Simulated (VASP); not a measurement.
# CaZn (Pm-3m) in VASP: further runs

The runs below take CaZn through single point, with r2SCAN.

Program: VASP 6.6.1. These are calculated values, not measurements. Logs are shortened: lines on timing, memory, paths and dates and some standing lists are left out, and cuts for length are marked.

**1. The structure**

It takes space group Pm-3m (No. 221, cubic). Conventional cell: a = 3.649 Å, b = 3.649 Å, c = 3.649 Å, α = 90.00°, β = 90.00°, γ = 90.00°. Ca (site symmetry m-3m) is surrounded by 8 Zn at 3.16 Å. Around Zn (site symmetry m-3m) lie 8 Ca at 3.16 Å.

The cell comes from a database or a generator and needn't be the stable form of this composition.

**2. Single point, r2SCAN**

Contents of POSCAR:

```
CaZn
1.0
    3.6486837200      0.0000000000      0.0000000000
    0.0000000000      3.6486837200      0.0000000000
    0.0000000000      0.0000000000      3.6486837200
Ca Zn
1 1
Direct
    0.0000000000      0.0000000000      0.0000000000
    0.5000000000      0.5000000000      0.5000000000
```

Contents of INCAR.step1:

```
SYSTEM = CaZn
ALGO = Normal
EDIFF = 1E-4
ENCUT = 520
GGA = PE
ISMEAR = 0
LASPH = .True.
LCHARG = .False.
LREAL = .False.
LWAVE = .True.
NBANDS = 18
NELM = 100
PREC = Accurate
SIGMA = 0.15
```

Contents of INCAR.step2:

```
SYSTEM = CaZn
ALGO = Normal
EDIFF = 1E-7
ENCUT = 520
ISIF = 2
ISMEAR = 0
ISTART = 1
LASPH = .True.
LCHARG = .False.
LMIXTAU = .True.
LREAL = .False.
LWAVE = .False.
METAGGA = R2SCAN
NBANDS = 18
NELM = 100
PREC = Accurate
SIGMA = 0.15
```

Contents of KPOINTS:

```
k-points
0
Gamma
  14 14 14
  0 0 0
```

Potentials or basis: VASP PAW PBE potentials, release 64 (Ca_sv, Zn).

Command:

```
$ cat potpaw_PBE.64/Ca_sv/POTCAR potpaw_PBE.64/Zn/POTCAR > POTCAR
$ cp INCAR.step1 INCAR
$ mpirun -np 1 vasp_std > vasp.out
$ cp INCAR.step2 INCAR
$ mpirun -np 1 vasp_std > vasp.out
```

OUTCAR:

```text
SYSTEM = CaZn
   EDIFF = 1E-7
   ENCUT = 520
   ISIF = 2
   ISMEAR = 0
   ISTART = 1
   LASPH = .True.
   LREAL = .False.
   METAGGA = R2SCAN
   NELM = 100
   PREC = Accurate

 ion  position               nearest neighbor table
   1  0.000  0.000  0.000-
   2  0.500  0.500  0.500-

  LATTYP: Found a simple cubic cell.
 ALAT       =     3.6486837200

  Lattice vectors:

 A1 = (   3.6486837200,   0.0000000000,   0.0000000000)
 A2 = (   0.0000000000,   3.6486837200,   0.0000000000)
 A3 = (   0.0000000000,   0.0000000000,   3.6486837200)

Analysis of symmetry for initial positions (statically):
=====================================================================
 Subroutine PRICEL returns:
 Original cell was already a primitive cell.

 Routine SETGRP: Setting up the symmetry group for a
 simple cubic supercell.

 Subroutine GETGRP returns: Found 48 space group operations
 (whereof 48 operations were pure point group operations)
 out of a pool of 48 trial point group operations.

The static configuration has the point symmetry O_h .

Analysis of symmetry for dynamics (positions and initial velocities):
=====================================================================
 Subroutine PRICEL returns:
 Original cell was already a primitive cell.

 Routine SETGRP: Setting up the symmetry group for a
 simple cubic supercell.

 Subroutine GETGRP returns: Found 48 space group operations
 (whereof 48 operations were pure point group operations)
 out of a pool of 48 trial point group operations.

The dynamic configuration has the point symmetry O_h .

 Subroutine INISYM returns: Found 48 space group operations
 (whereof 48 operations are pure point group operations),
 and found     1 'primitive' translations

----------------------------------------------------------------------------------------

                                     Primitive cell

  volume of cell :      48.5745

  direct lattice vectors                    reciprocal lattice vectors
     3.648683720  0.000000000  0.000000000     0.274071440  0.000000000  0.000000000
     0.000000000  3.648683720  0.000000000     0.000000000  0.274071440  0.000000000
     0.000000000  0.000000000  3.648683720     0.000000000  0.000000000  0.274071440

  length of vectors
     3.648683720  3.648683720  3.648683720     0.274071440  0.274071440  0.274071440

  position of ions in fractional coordinates (direct lattice)
[... 72 lines left out ...]
   ICHARG =      0    charge: 1-file 2-atom 10-const
   ISPIN  =      1    spin polarized calculation?
   LNONCOLLINEAR =      F non collinear calculations
   LSORBIT =      F    spin-orbit coupling
   LASPH  =      T    aspherical Exc in radial PAW
   ENCUT  =  520.0 eV  38.22 Ry    6.18 a.u.   6.78  6.78  6.78*2*pi/ulx,y,z
   NELM   =    100;   NELMIN=  2; NELMDL=  0     # of ELM steps
   EDIFF  = 0.1E-06   stopping-criterion for ELM
   LREAL  =      F    real-space projection
   EDIFFG = 0.1E-05   stopping-criterion for IOM
   NSW    =      0    number of steps for IOM
   IBRION =     -1    ionic relax: 0-MD 1-quasi-New 2-CG
   NFREE  =      0    steps in history (QN), initial steepest desc. (CG)
   ISIF   =      2    stress and relaxation
   ISYM   =      2    0-nonsym 1-usesym 2-fastsym
   POTIM  = 0.5000    time-step for ionic-motion
   TEBEG  =    0.0;   TEEND  =   0.0 temperature during run
   PSTRESS=    0.0 pullay stress
   NELECT =      22.0000    total number of electrons
   NUPDOWN=      -1.0000    fix difference up-down
   EMIN   =  10.00;   EMAX   =-10.00  energy-range for DOS
   EFERMI =   0.00;   METHOD = LEGACY
   ISMEAR =     0;   SIGMA  =   0.15  broadening in eV -4-tet -1-fermi 0-gaus
   EFERMI_NEDOS =   21; number of points for ismear=-14 and -15
   IALGO  =     38    algorithm
   IMIX   =      4    mixing-type and parameters
     AMIX     =   0.40;   BMIX     =  1.00
     AMIX_MAG =   1.60;   BMIX_MAG =  1.00
  volume/ion in A,a.u.               =      24.29       163.90
  Fermi-wavevector in a.u.,A,eV,Ry     =   1.257225  2.375810 21.505552  1.580613
  Thomas-Fermi vector in A             =   2.390894
   LORBIT       =      0    0 simple, 1 ext, 2 COOP (PROOUT), +10 PAW based schemes
   METAGGA = R2SCAN    functional components
   LHFCALC =     F    Hartree Fock is set to
   AEXX    =    0.0000 exact exchange contribution
   IVDW    =     0    specifies the selected vdW correction
   LEPSILON=     F    determine dielectric tensor
   LRPA    =     F    only Hartree local field effects (RPA)
 non-spin polarized calculation
 Gauss-broadening in eV      SIGMA  =   0.15
  energy-cutoff  :      520.00
  volume of cell :       48.57
 maximum number of plane-waves:      1357
 NGX is ok and might be reduce to    28
   NGX = 13   NGY = 13   NGZ = 13

 number of electron      21.9999977 magnetization

 Free energy of the ion-electron system (eV)
  ---------------------------------------------------
  ext. energy  EPLUGINS =         0.00000000
  ---------------------------------------------------
  free energy    TOTEN  =       -16.39358577 eV

  energy without entropy =      -16.37897459  energy(sigma->0) =      -16.38628018

 E-fermi :   2.5211     XC(G=0): -10.1697

 val. band max:        2.4993670007   @ k =   0.3571   0.3571   0.0000
 cond. band min:       2.5491488387   @ k =   0.2857   0.2857   0.0000
 fundamental gap:      0.0497818380
 Fermi energy:         2.5210968733

 k-point     1 :       0.0000    0.0000    0.0000
  band No.  band energies     occupation
      1     -40.2707      2.00000
      2     -20.3483      2.00000
      3     -20.3483      2.00000
      4     -20.3483      2.00000
      5      -4.7990      2.00000
      6      -4.7990      2.00000
[... 481 lines left out ...]
      5      -4.7491      2.00000
      6      -4.7092      2.00000
[... 10 lines left out ...]
     17       9.1301      0.00000
     18      11.1652      0.00000

 [... further k-points ...]
[... 5 lines left out ...]
  --------------------------------------------------------------------------------------
  -------------------------------------------------------------------------------------
  Total        0.1062034      0.1062034      0.1062034     -0.0000000      0.0000000     -0.0000000
  in kB        3.5030011      3.5030011      3.5030011     -0.0000000      0.0000000     -0.0000000
  external PRESSURE =       3.5030011 kB  Pullay stress =       0.0000000 kB

 VOLUME and BASIS-vectors are now :
 -----------------------------------------------------------------------------
  energy-cutoff  :      520.00
  volume of cell :       48.57
      direct lattice vectors                 reciprocal lattice vectors
     3.648683720  0.000000000  0.000000000     0.274071440  0.000000000  0.000000000
     0.000000000  3.648683720  0.000000000     0.000000000  0.274071440  0.000000000
     0.000000000  0.000000000  3.648683720     0.000000000  0.000000000  0.274071440

 POSITION                                       TOTAL-FORCE (eV/Angst)
 -----------------------------------------------------------------------------------
      0.00000      0.00000      0.00000         0.000000      0.000000      0.000000
      1.82434      1.82434      1.82434         0.000000      0.000000      0.000000
 -----------------------------------------------------------------------------------
    total drift:                                0.000000      0.000000      0.000000

  FREE ENERGIE OF THE ION-ELECTRON SYSTEM (eV)
  ---------------------------------------------------
  free  energy   TOTEN  =       -16.3935857675 eV

  energy  without entropy=      -16.3789745897  energy(sigma->0) =      -16.38628018
```

OUTCAR.step1:

```text
SYSTEM = CaZn
   EDIFF = 1E-4
   ENCUT = 520
   GGA = PE
   ISMEAR = 0
   LASPH = .True.
   LREAL = .False.
[... 726 lines left out ...]
      0.00000      0.00000      0.00000         0.000000      0.000000      0.000000
      1.82434      1.82434      1.82434         0.000000      0.000000      0.000000
 -----------------------------------------------------------------------------------
    total drift:                                0.000000      0.000000      0.000000

  FREE ENERGIE OF THE ION-ELECTRON SYSTEM (eV)
  ---------------------------------------------------
  free  energy   TOTEN  =        -3.5243467053 eV

  energy  without entropy=       -3.5089731688  energy(sigma->0) =       -3.51665994
```

OSZICAR.step1:

```text
N       E                     dE             d eps       ncg     rms          rms(c)
DAV:   1     0.142688026122E+03    0.14269E+03   -0.11065E+04  4328   0.142E+03
DAV:   2     0.179136553060E+01   -0.14090E+03   -0.13784E+03  4500   0.311E+02
DAV:   3    -0.357337572631E+01   -0.53647E+01   -0.53182E+01  5438   0.678E+01
DAV:   4    -0.373877165870E+01   -0.16540E+00   -0.16487E+00  6078   0.836E+00
DAV:   5    -0.374066317976E+01   -0.18915E-02   -0.18905E-02  5344   0.909E-01    0.332E+00
DAV:   6    -0.354209397069E+01    0.19857E+00   -0.12195E+00  5222   0.141E+01    0.211E+00
DAV:   7    -0.352781971001E+01    0.14274E-01   -0.88569E-02  4948   0.364E+00    0.110E+00
DAV:   8    -0.352466300075E+01    0.31567E-02   -0.13597E-02  4996   0.107E+00    0.137E-01
DAV:   9    -0.352434344562E+01    0.31956E-03   -0.14284E-03  6040   0.393E-01    0.283E-02
DAV:  10    -0.352434670526E+01   -0.32596E-05   -0.20385E-04  4546   0.107E-01
   1 F= -.35243467E+01 E0= -.35166599E+01  d E =-.153735E-01
```

Run time: 5.7 min. Hardware: 1 thread of AMD EPYC 7R13 (Zen 3), shared host; peak memory 0.22 GiB.

What came out:

| Item | Value |
| --- | --- |
| Free energy | -16.3936 eV |
| Pressure | 0.4 GPa |
| Band gap on the k mesh | none (metal or under the smearing width) |

Levels at points of the mesh, in eV from the Fermi level:
```tsv
k point	band 8	band 9	band 10	band 11	band 12	band 13	band 14	band 15
(0.00, 0.00, 0.00)	-7.15	-7.15	-6.81	1.80	1.80	4.82	4.82	4.82
(0.50, 0.00, 0.00)	-7.19	-7.14	-4.35	-2.68	2.41	2.79	2.79	5.26
(0.50, 0.50, 0.00)	-7.21	-7.05	-3.34	-0.33	-0.33	1.64	4.09	4.09
(0.50, 0.50, 0.50)	-7.05	-7.05	-0.71	-0.71	-0.71	-0.39	5.11	5.11
```

Caveat: the PAW data sets were made with another functional, which shifts forces and pressure a little.

**3. Single point, r2SCAN**

POSCAR is that of step 2.

Contents of INCAR.step1:

```
ALGO     = Normal         # electronic algorithm
EDIFF    = 1E-4           # SCF threshold, eV
ENCUT    = 520            # plane-wave cutoff, eV
GGA      = PE             # functional
ISMEAR   = 0              # smearing method
LASPH    = T              # aspherical terms in the spheres
LCHARG   = F              # write CHGCAR
LREAL    = F              # projectors in reciprocal space
LWAVE    = T              # write WAVECAR
NBANDS   = 18             # bands
NELM     = 100            # most SCF steps
PREC     = Accurate       # precision mode
SIGMA    = 0.15           # smearing width, eV
```

Contents of INCAR.step2:

```
ALGO     = Normal         # electronic algorithm
EDIFF    = 1E-6           # SCF threshold, eV
ENCUT    = 520            # plane-wave cutoff, eV
ISIF     = 2              # what is computed and relaxed
ISMEAR   = 0              # smearing method
ISTART   = 1            
LASPH    = T              # aspherical terms in the spheres
LCHARG   = F              # write CHGCAR
LMIXTAU  = T            
LREAL    = F              # projectors in reciprocal space
LWAVE    = F              # write WAVECAR
METAGGA  = R2SCAN         # meta-GGA
NBANDS   = 18             # bands
NELM     = 100            # most SCF steps
PREC     = Accurate       # precision mode
SIGMA    = 0.15           # smearing width, eV
```

Contents of KPOINTS:

```
k-points
0
Gamma
  14 14 14
```

Potentials or basis: VASP PAW PBE potentials, release 64 (Ca_sv, Zn).

Command:

```
$ cat potpaw_PBE.64/Ca_sv/POTCAR potpaw_PBE.64/Zn/POTCAR > POTCAR
$ cp INCAR.step1 INCAR
$ mpirun -np 1 vasp_std > vasp.out
$ cp INCAR.step2 INCAR
$ mpirun -np 1 vasp_std > vasp.out
```

It took 4.8 min on 1 thread of AMD EPYC 7R13 (Zen 3), shared host; peak memory 0.22 GiB.

The run converged. Its results:

```yaml
Free_energy: -16.3936 eV
Pressure: 0.3 GPa
Band_gap_on_the_k_mesh: none (metal or under the smearing width)
```

Levels at points of the mesh, in eV from the Fermi level:
| k point | band 7 | band 8 | band 9 | band 10 | band 11 | band 12 | band 13 | band 14 | band 15 | band 16 |
| --- | --- | --- | --- | --- | --- | --- | --- | --- | --- | --- |
| (0.00, 0.00, 0.00) | -7.15 | -7.15 | -7.15 | -6.81 | 1.80 | 1.80 | 4.82 | 4.82 | 4.82 | 5.16 |
| (0.50, 0.00, 0.00) | -7.19 | -7.19 | -7.14 | -4.35 | -2.68 | 2.41 | 2.79 | 2.79 | 5.26 | 5.98 |
| (0.50, 0.50, 0.00) | -7.21 | -7.21 | -7.05 | -3.34 | -0.33 | -0.33 | 1.64 | 4.09 | 4.09 | 5.95 |
| (0.50, 0.50, 0.50) | -7.26 | -7.05 | -7.05 | -0.71 | -0.71 | -0.71 | -0.39 | 5.11 | 5.11 | 5.11 |

Caveat: the PAW data sets were made with another functional, which shifts forces and pressure a little.
